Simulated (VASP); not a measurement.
# Ba8W8O31 (a cell with a defect) in VASP: electric field gradients with LDA

Aim: the electric field gradients of Ba8W8O31 (a cell with a defect) with LDA.

Program: VASP 6.6.1. These are calculated values, not measurements. Logs are shortened: lines on timing, memory, paths and dates and some standing lists are left out, and cuts for length are marked.

### 1 The cell of the first run

The cell holds a defect, 47 atoms: a = 7.927 Å, b = 12.554 Å, c = 11.211 Å, α = 90.00°, β = 134.99°, γ = 90.00°.

### 2 Electric field gradients, LDA, collinear spin

INCAR

```
PREC = Accurate
ENCUT = 520
EDIFF = 1E-8
ISMEAR = -1
SIGMA = 0.01
LREAL = Auto
LASPH = True
NELM = 150
ALGO = Normal
ISIF = 2
LWAVE = False
LCHARG = False
ISPIN = 2
MAGMOM = 0 0 0 0 0 0.01 0 0 0.23 0.01 0 0.01 0.01 0.01 0.02 0.01 0 0 0 0 0.01 0 0 0.01 0 0 0 0 0 0 0 0 0 0 0 0 0 0 0 0 0.05 0 0 0 0 0 0
LORBIT = 11
NUPDOWN = 1.0
LMAXMIX = 4
GGA = CA
LEFG = True
NELECT = 379.0
NBANDS = 222
NCORE = 4
```

KPOINTS

```
Automatic mesh
0
Gamma
  1 1 1
  0.25 0.25 0.25
```

POSCAR

```
Ba8W8O31
1.0
    7.9272350631      0.0000000000     -0.0515204745
    0.0000000000     12.5543517022      0.0000000000
   -7.8744791682      0.0000000000      7.9804809860
Ba W O
8 8 31
Direct
    0.0003239211      0.1241077633      0.1224633009
    0.5031719430      0.6236389981      0.1277579881
    0.0030814507      0.8694314507      0.3737725082
    0.4853870899      0.3801378731      0.3640977152
   -0.0004178060      0.1247527115      0.6253236792
    0.4825499565      0.6258539954      0.6188342718
    0.0069331899      0.8704751752      0.8827835425
    0.5083561696      0.3814605592      0.8754527012
   -0.0071532022      0.6350227142      0.1232883603
    0.5022109527      0.1257501405      0.1254754999
   -0.0082031053      0.3703956101      0.3708011487
    0.5064505199      0.8762524703      0.3771857873
   -0.0052513592      0.6250325579      0.6282684418
    0.4990471504      0.1282285947      0.6221971411
   -0.0058412844      0.3734973212      0.8664914779
    0.4974530550      0.8746899902      0.8688301464
    0.3753999452      0.7989267674      0.4274417007
    0.8685822693      0.2914881218      0.4270622212
    0.1245672251      0.2941009669      0.3192481658
    0.6432206103      0.7969567240      0.3319411088
    0.1534493826      0.7032240240      0.0849808446
    0.6304747004      0.2042142441      0.0729219418
    0.3719276473      0.2048655238      0.1761728612
    0.9330653667      0.6757161239      0.2456314940
    0.2701093155      0.0464077024      0.4450473894
    0.7675716028      0.5466083311      0.4447238006
    0.7323689386      0.0446970599      0.3033484600
    0.2233869170      0.4516758101      0.0475721106
    0.7350534546      0.9523560554      0.0495647360
    0.2781779919      0.9574594201      0.1973013598
    0.7499090445      0.4451071775      0.1910118574
    0.3848360909      0.7936661641      0.9313641109
    0.8681374747      0.2927121748      0.9193322957
    0.1285870958      0.2949592503      0.8184247341
    0.6113196029      0.8039350399      0.8004440573
    0.1374176809      0.7076846125      0.5917074378
    0.6245829785      0.2072489983      0.5677233499
    0.3682866762      0.2072168271      0.6723700248
    0.8646707190      0.7032703907      0.6794339757
    0.2736998104      0.0448375457      0.9471208685
    0.7387982377      0.5608811770      0.9345061724
    0.2170235072      0.5405075779      0.8030207260
    0.7294553728      0.0482772974      0.8017425015
    0.2168920016      0.4551034128      0.5449568179
    0.7339543885      0.9562697809      0.5580380918
    0.2611052640      0.9562384958      0.6945190021
    0.7607054719      0.4545615991      0.6886884072
```

Potentials or basis: VASP PAW LDA potentials, release 64 (Ba_sv, W_sv, O).

Command:

```sh
cat potpaw_LDA.64/Ba_sv/POTCAR potpaw_LDA.64/W_sv/POTCAR potpaw_LDA.64/O/POTCAR > POTCAR
mpirun -np 4 vasp_std > vasp.out
```

OUTCAR:

```text
PREC = Accurate
   ENCUT = 520
   EDIFF = 1E-8
   ISMEAR = -1
   LREAL = Auto
   LASPH = True
   NELM = 150
   ISIF = 2
   ISPIN = 2
   LORBIT = 11
   NUPDOWN = 1.0
   GGA = CA
   NELECT = 379.0

 ion  position               nearest neighbor table
   1  0.000  0.124  0.122-  29 2.70  19 2.71  30 2.71  33 2.72  43 2.74  23 2.75  22 2.76  25 2.77
                            10 3.95  14 3.96  14 3.97  10 3.97   7 4.19   4 4.21   8 4.25   3 4.25
   2  0.503  0.624  0.128-  21 2.65  32 2.71  31 2.72  24 2.72  26 2.72  28 2.75  20 2.76  42 2.80
                             9 3.92  13 3.96  13 3.97   9 4.01   4 4.11   7 4.16   3 4.17   8 4.17
   3  0.003  0.869  0.374-  24 2.68  20 2.70  17 2.71  36 2.75  25 2.77  27 2.77  29 2.81  46 2.81
                            16 3.93  12 3.96  12 3.97  16 4.00   9 4.03   6 4.07   2 4.17   1 4.25
   4  0.485  0.380  0.364-  28 2.70  26 2.71  23 2.72  19 2.75  37 2.75  47 2.77  18 2.82  15 3.95
                            11 3.96  11 3.97  15 3.98   2 4.11   1 4.21   6 4.21   5 4.31
   5  1.000  0.125  0.625-  46 2.66  18 2.67  34 2.68  45 2.69  37 2.76  40 2.77  38 2.78  27 2.78
                            14 3.94  10 3.96  10 3.97  14 3.98   7 4.28   3 4.28   8 4.30   4 4.31
   6  0.483  0.626  0.619-  41 2.67  35 2.69  44 2.69  36 2.73  17 2.73  47 2.77  39 2.77  24 3.33
                             9 3.93  13 3.94  13 3.99   9 4.00   3 4.07   8 4.11   4 4.21   7 4.25
   7  0.007  0.870  0.883-  21 2.68  39 2.69  35 2.70  30 2.74  40 2.76  43 2.80  32 2.81  45 2.82
                            12 3.92  16 3.93  16 4.00  12 4.01   9 4.06   2 4.16   1 4.19   6 4.25
   8  0.508  0.381  0.875-  41 2.67  31 2.69  42 2.71  38 2.76  33 2.76  22 2.79  44 2.80  34 2.82
                            15 3.92  11 3.93  11 4.00  15 4.01   6 4.11   2 4.17   1 4.25   5 4.30
   9  0.993  0.635  0.123-  24 1.81  21 1.82  41 1.84   2 3.92   6 3.93   6 4.00   2 4.01   3 4.03
                             7 4.06
  10  0.502  0.126  0.125-  40 1.79  27 1.79  22 1.79  23 1.79   1 3.95   5 3.96   5 3.97   1 3.97
[... 13 lines left out ...]
  17  0.375  0.799  0.427-  12 1.78   3 2.71   6 2.73
  18  0.869  0.291  0.427-  11 1.79   5 2.67   4 2.82
  19  0.125  0.294  0.319-  11 1.79   1 2.71   4 2.75
  20  0.643  0.797  0.332-  12 1.79   3 2.70   2 2.76
  21  0.153  0.703  0.085-   9 1.82   2 2.65   7 2.68
  22  0.630  0.204  0.073-  10 1.79   1 2.76   8 2.79
  23  0.372  0.205  0.176-  10 1.79   4 2.72   1 2.75
  24  0.933  0.676  0.246-   9 1.81   3 2.68   2 2.72   6 3.33
  25  0.270  0.046  0.445-  14 1.79   3 2.77   1 2.77
  26  0.768  0.547  0.445-  13 1.79   4 2.71   2 2.72
  27  0.732  0.045  0.303-  10 1.79   3 2.77   5 2.78
  28  0.223  0.452  0.048-  15 1.78   4 2.70   2 2.75
  29  0.735  0.952  0.050-  16 1.79   1 2.70   3 2.81
  30  0.278  0.957  0.197-  12 1.79   1 2.71   7 2.74
[... 15 lines left out ...]
  46  0.261  0.956  0.695-  16 1.79   5 2.66   3 2.81
  47  0.761  0.455  0.689-  15 1.79   4 2.77   6 2.77

  LATTYP: Found a simple monoclinic cell.
 ALAT       =     7.9274024816
 B/A-ratio  =     1.5836652335
 C/A-ratio  =     1.0002186764
 COS(beta)  =    -0.0001543902

  Lattice vectors:

 A1 = (   7.9272350631,   0.0000000000,  -0.0515204745)
 A2 = (   0.0000000000, -12.5543517022,   0.0000000000)
 A3 = (  -0.0527558949,   0.0000000000,  -7.9289605115)

Analysis of symmetry for initial positions (statically):
=====================================================================
 Subroutine PRICEL returns:
 Original cell was already a primitive cell.

 Routine SETGRP: Setting up the symmetry group for a
 simple monoclinic supercell.

 Subroutine GETGRP returns: Found  1 space group operations
 (whereof  1 operations were pure point group operations)
 out of a pool of  4 trial point group operations.

The static configuration has the point symmetry C_1 .

Analysis of symmetry for dynamics (positions and initial velocities):
=====================================================================
 Subroutine PRICEL returns:
 Original cell was already a primitive cell.

 Routine SETGRP: Setting up the symmetry group for a
 simple monoclinic supercell.

 Subroutine GETGRP returns: Found  1 space group operations
 (whereof  1 operations were pure point group operations)
 out of a pool of  4 trial point group operations.

The dynamic configuration has the point symmetry C_1 .

Analysis of structural, dynamic, and magnetic symmetry:
=====================================================================
 Subroutine PRICEL returns:
 Original cell was already a primitive cell.

 Routine SETGRP: Setting up the symmetry group for a
[... 231 lines left out ...]
  band No.  band energies     occupation
      1     -72.3974      1.00000
      2     -72.3932      1.00000
      3     -72.3896      1.00000
      4     -72.3515      1.00000
      5     -72.2706      1.00000
      6     -72.2689      1.00000
[... 397 lines left out ...]
    200       5.4897      0.00000
    201       5.5062      0.00000
 Fermi energy:         4.1918014013

 spin component 2

 k-point     1 :       0.2500    0.2500    0.2500
  band No.  band energies     occupation
      1     -72.3931      1.00000
      2     -72.3862      1.00000
      3     -72.3834      1.00000
      4     -72.3447      1.00000
      5     -72.2613      1.00000
      6     -72.2557      1.00000
[... 397 lines left out ...]
    200       5.5173      0.00000
    201       5.5420      0.00000
 [bands above 201 left out]

------------------------ aborting loop because EDIFF is reached ----------------------------------------

  FORCE on cell =-STRESS in cart. coord.  units (eV):
  Direction    XX          YY          ZZ          XY          YZ          ZX
  --------------------------------------------------------------------------------------
  -------------------------------------------------------------------------------------
  Total        1.8174374      1.4641336     -5.8302323     -0.3088894      0.5474902     -0.9546977
  in kB        3.6899373      2.9726257    -11.8371018     -0.6271371      1.1115675     -1.9383196
  external PRESSURE =      -1.7248462 kB  Pullay stress =       0.0000000 kB

 VOLUME and BASIS-vectors are now :
 -----------------------------------------------------------------------------
  energy-cutoff  :      520.00
  volume of cell :      789.13
      direct lattice vectors                 reciprocal lattice vectors
     7.927235063  0.000000000 -0.051520475     0.126961574  0.000000000  0.125275189
     0.000000000 12.554351702  0.000000000     0.000000000  0.079653655  0.000000000
    -7.874479168  0.000000000  7.980480986     0.000819640  0.000000000  0.126114483

 POSITION                                       TOTAL-FORCE (eV/Angst)
 -----------------------------------------------------------------------------------
     -0.96177      1.55809      0.97730        -0.001630     -0.002287      0.000491
      2.98273      7.82938      0.99365         0.019290     -0.040383     -0.012308
     -2.91884     10.91515      2.98273        -0.022310      0.091595      0.037715
      0.98070      4.77238      2.88067         0.035739     -0.063869      0.024709
      2.99982      1.56619      4.93888         0.000012     -0.010884      0.001617
     -1.04771      7.85719      4.91373         0.007915      0.031809     -0.011786
[... 39 lines left out ...]
     -3.39913     12.00495      5.52914        -0.024833      0.091684     -0.152102
      0.60723      5.70673      5.45687        -0.048268      0.150492     -0.161919
 -----------------------------------------------------------------------------------
    total drift:                                0.012900     -0.006196     -0.015978

  FREE ENERGIE OF THE ION-ELECTRON SYSTEM (eV)
  ---------------------------------------------------
  free  energy   TOTEN  =      -423.2066294942 eV

  energy  without entropy=     -423.2063569785  energy(sigma->0) =     -423.20649324

 Electric field gradients (V/A^2)
---------------------------------------------------------------------
 ion       V_xx      V_yy      V_zz      V_xy      V_xz      V_yz
---------------------------------------------------------------------
   1      24.854   -67.148    42.295     1.271    -4.057    -3.452
   2     -31.086   -21.555    52.641    18.547   -37.417     5.847
   3      -7.371   -88.404    95.775     2.669    -0.526    -6.251
   4      46.378   -35.755   -10.623   -52.442    -0.523    -2.935
   5      41.156  -100.877    59.721     5.848    -5.321     6.119
   6      23.746   -46.688    22.941   -22.469   -12.517    23.568
[... 39 lines left out ...]
  46     -12.817     2.420    10.398     0.285     6.548    -3.421
  47      -7.602     0.177     7.425    -4.373     5.267    -3.136
---------------------------------------------------------------------

 Electric field gradients after diagonalization (V/A^2)
 (convention: |V_zz| > |V_xx| > |V_yy|)
----------------------------------------------------------------------
 ion       V_xx      V_yy      V_zz     asymmetry (V_yy - V_xx)/ V_zz
----------------------------------------------------------------------
   1      43.313    23.959   -67.271       0.288
   2     -56.240   -10.702    66.941       0.680
   3     -88.702    -7.288    95.990       0.848
   4     -61.458   -10.470    71.928       0.709
   5      61.260    40.107  -101.367       0.209
   6      47.154    10.837   -57.991       0.626
[... 39 lines left out ...]
  46      13.102     1.513   -14.616       0.793
  47     -10.351    -0.553    10.904       0.899
----------------------------------------------------------------------

           NMR quadrupolar parameters

 Cq : quadrupolar parameter    Cq=e*Q*V_zz/h
 eta: asymmetry parameters     (V_yy - V_xx)/ V_zz
 Q  : nuclear electric quadrupole moment in mb (millibarn)
----------------------------------------------------------------------
 ion       Cq(MHz)       eta       Q (mb)
----------------------------------------------------------------------
   1      -0.163       0.288       1.000
   2       0.162       0.680       1.000
   3       0.232       0.848       1.000
   4       0.174       0.709       1.000
   5      -0.245       0.209       1.000
   6      -0.140       0.626       1.000
[... 39 lines left out ...]
  46      -0.035       0.793       1.000
  47       0.026       0.899       1.000
----------------------------------------------------------------------

 total charge

# of ion       s       p       d       tot
------------------------------------------
    1        2.000   5.628   0.269   7.897
    2        2.000   5.628   0.279   7.908
    3        1.999   5.625   0.267   7.890
    4        2.000   5.619   0.264   7.882
    5        2.000   5.630   0.275   7.905
    6        2.002   5.622   0.283   7.907
[... 39 lines left out ...]
   46        1.568   3.444   0.000   5.012
   47        1.566   3.439   0.000   5.006
--------------------------------------------------
tot         84.281 203.669  29.854 317.805

 magnetization (x)

# of ion       s       p       d       tot
------------------------------------------
    1        0.000   0.000   0.001   0.001
    2       -0.000   0.000   0.006   0.006
    3       -0.000  -0.000   0.002   0.002
    4        0.000   0.000   0.004   0.004
    5       -0.000   0.000   0.001   0.001
    6        0.002  -0.000   0.025   0.028
[... 39 lines left out ...]
   46        0.000   0.002   0.000   0.002
   47       -0.000  -0.001   0.000  -0.001
--------------------------------------------------
tot          0.015   0.095   0.615   0.725
```

It took 9.2 min on 4 MPI ranks of AMD EPYC 7R43 (Zen 3), shared host; peak memory 0.35 GiB.

Results:

```
Free energy                                           : -423.2066 eV
Largest force                                         : 0.243 eV/Å
Net moment                                            : 1.00 μB per cell
Site moments                                          : Ba +0.00, +0.01, +0.03 (each value once); W +0.46, +0.01, +0.03, +0.02 (each value once); O -0.00, +0.00, +0.01, +0.04 (each value once) μB
Largest electric field gradient by atom               : Ba -67.3, +66.9, +96.0, +71.9, -101.4, -58.0, -70.8, -77.3; W +492.9, +70.5, +98.2, +76.7, +48.5, +63.7, +92.7, +123.8; O +11.0, +12.7, +12.1, +12.3, +26.9, +11.8, +12.8, +37.3, -11.6, +12.0, +11.3, -14.0, +10.9, +13.2, +12.5, +13.1, -11.4, -11.1, -12.8, +10.8, -13.4, -14.6 (each value once) V/Å²
Valence electrons inside the program's atomic spheres : Ba 7.90, 7.91, 7.89, 7.88 (each value once); W 12.20, 12.45, 12.44 (each value once); O 5.02, 5.01, 5.00, 4.99 (each value once)
```

Forces on the atoms (eV/Å):
```
Ba  -0.002 -0.002  0.000
Ba   0.019 -0.040 -0.012
Ba  -0.022  0.092  0.038
Ba   0.036 -0.064  0.025
Ba   0.000 -0.011  0.002
Ba   0.008  0.032 -0.012
Ba   0.026  0.086 -0.042
Ba  -0.048 -0.081 -0.026
W   -0.013 -0.010 -0.146
W   -0.004  0.031 -0.004
W   -0.020 -0.102  0.034
W    0.027  0.054 -0.011
W   -0.012  0.005 -0.009
W    0.015  0.023 -0.005
W    0.024 -0.052 -0.058
W   -0.036  0.020 -0.036
O   -0.175 -0.164  0.038
O   -0.144 -0.084  0.012
O    0.138 -0.083 -0.020
O    0.152 -0.142 -0.036
O   -0.069 -0.003  0.069
O    0.166  0.134 -0.038
O   -0.163  0.121  0.042
O    0.048 -0.017  0.029
O   -0.028 -0.129 -0.156
O   -0.017 -0.107 -0.163
O    0.031 -0.143  0.179
O    0.043  0.153  0.179
O    0.035  0.093  0.156
O   -0.018  0.098 -0.132
O   -0.048  0.135 -0.167
O   -0.169 -0.113  0.043
O   -0.148 -0.107  0.026
O    0.170 -0.095 -0.009
O    0.174 -0.117 -0.059
O    0.167  0.130 -0.020
O    0.142  0.112 -0.029
O   -0.164  0.126  0.026
O   -0.164  0.108  0.020
O   -0.032 -0.137 -0.168
O    0.045  0.053  0.110
O    0.026 -0.132  0.171
O    0.035 -0.139  0.156
O    0.028  0.128  0.163
O    0.015  0.100  0.156
O   -0.025  0.092 -0.152
O   -0.048  0.150 -0.162
```

Electric field gradients, principal values (V/Å²):
| atom | least | middle | greatest (by size) |
| --- | --- | --- | --- |
| 1 Ba | 23.959 | 43.313 | -67.271 |
| 2 Ba | -10.702 | -56.240 | 66.941 |
| 3 Ba | -7.288 | -88.702 | 95.990 |
| 4 Ba | -10.470 | -61.458 | 71.928 |
| 5 Ba | 40.107 | 61.260 | -101.367 |
| 6 Ba | 10.837 | 47.154 | -57.991 |
| 7 Ba | 19.258 | 51.503 | -70.761 |
| 8 Ba | 30.326 | 46.975 | -77.301 |
| 9 W | -100.139 | -392.803 | 492.942 |
| 10 W | -6.704 | -63.831 | 70.535 |
| 11 W | -7.083 | -91.131 | 98.214 |
| 12 W | -7.989 | -68.689 | 76.678 |
| 13 W | -12.296 | -36.204 | 48.500 |
| 14 W | -7.526 | -56.128 | 63.654 |
| 15 W | -24.481 | -68.194 | 92.675 |
| 16 W | -9.346 | -114.434 | 123.780 |
| 17 O | -3.458 | -7.498 | 10.957 |
| 18 O | -1.271 | -11.422 | 12.693 |
| 19 O | -2.444 | -9.678 | 12.122 |
| 20 O | -2.865 | -9.415 | 12.279 |
| 21 O | -3.794 | -23.071 | 26.865 |
| 22 O | -3.806 | -8.014 | 11.820 |
| 23 O | -4.546 | -8.265 | 12.811 |
| 24 O | -7.657 | -29.643 | 37.300 |
| 25 O | 0.382 | 11.207 | -11.589 |
| 26 O | -0.976 | -10.998 | 11.975 |
| 27 O | 0.844 | 10.708 | -11.552 |
| 28 O | -0.592 | -10.666 | 11.257 |
| 29 O | 2.058 | 11.978 | -14.036 |
| 30 O | -0.480 | -12.187 | 12.666 |
| 31 O | -0.672 | -10.204 | 10.876 |
| 32 O | -2.882 | -9.783 | 12.665 |
| 33 O | -3.438 | -9.720 | 13.158 |
| 34 O | -1.063 | -11.415 | 12.478 |
| 35 O | -5.106 | -7.423 | 12.529 |
| 36 O | -3.242 | -9.816 | 13.057 |
| 37 O | -4.505 | -7.554 | 12.059 |
| 38 O | -2.741 | -8.588 | 11.328 |
| 39 O | -4.483 | -6.784 | 11.266 |
| 40 O | 0.892 | 10.532 | -11.424 |
| 41 O | 0.567 | 10.528 | -11.096 |
| 42 O | 1.787 | 11.051 | -12.838 |
| 43 O | -1.070 | -10.185 | 11.255 |
| 44 O | -1.413 | -9.402 | 10.815 |
| 45 O | 1.867 | 11.531 | -13.399 |
| 46 O | 1.513 | 13.102 | -14.616 |
| 47 O | -0.553 | -10.351 | 10.904 |

Caveat: the k points lie up to 1.12 Å⁻¹ apart, far too coarse for converged energies, pressures or gaps; the cell carries a net charge on a neutralising background, which shifts energy and pressure; the cell is charged against a uniform background, so pressure and absolute levels hang on convention; without QUAD_EFG the Cq values of the log hold for a quadrupole moment of 1 mb, not for the nuclei; the total moment is fixed, so each spin has its own Fermi level.
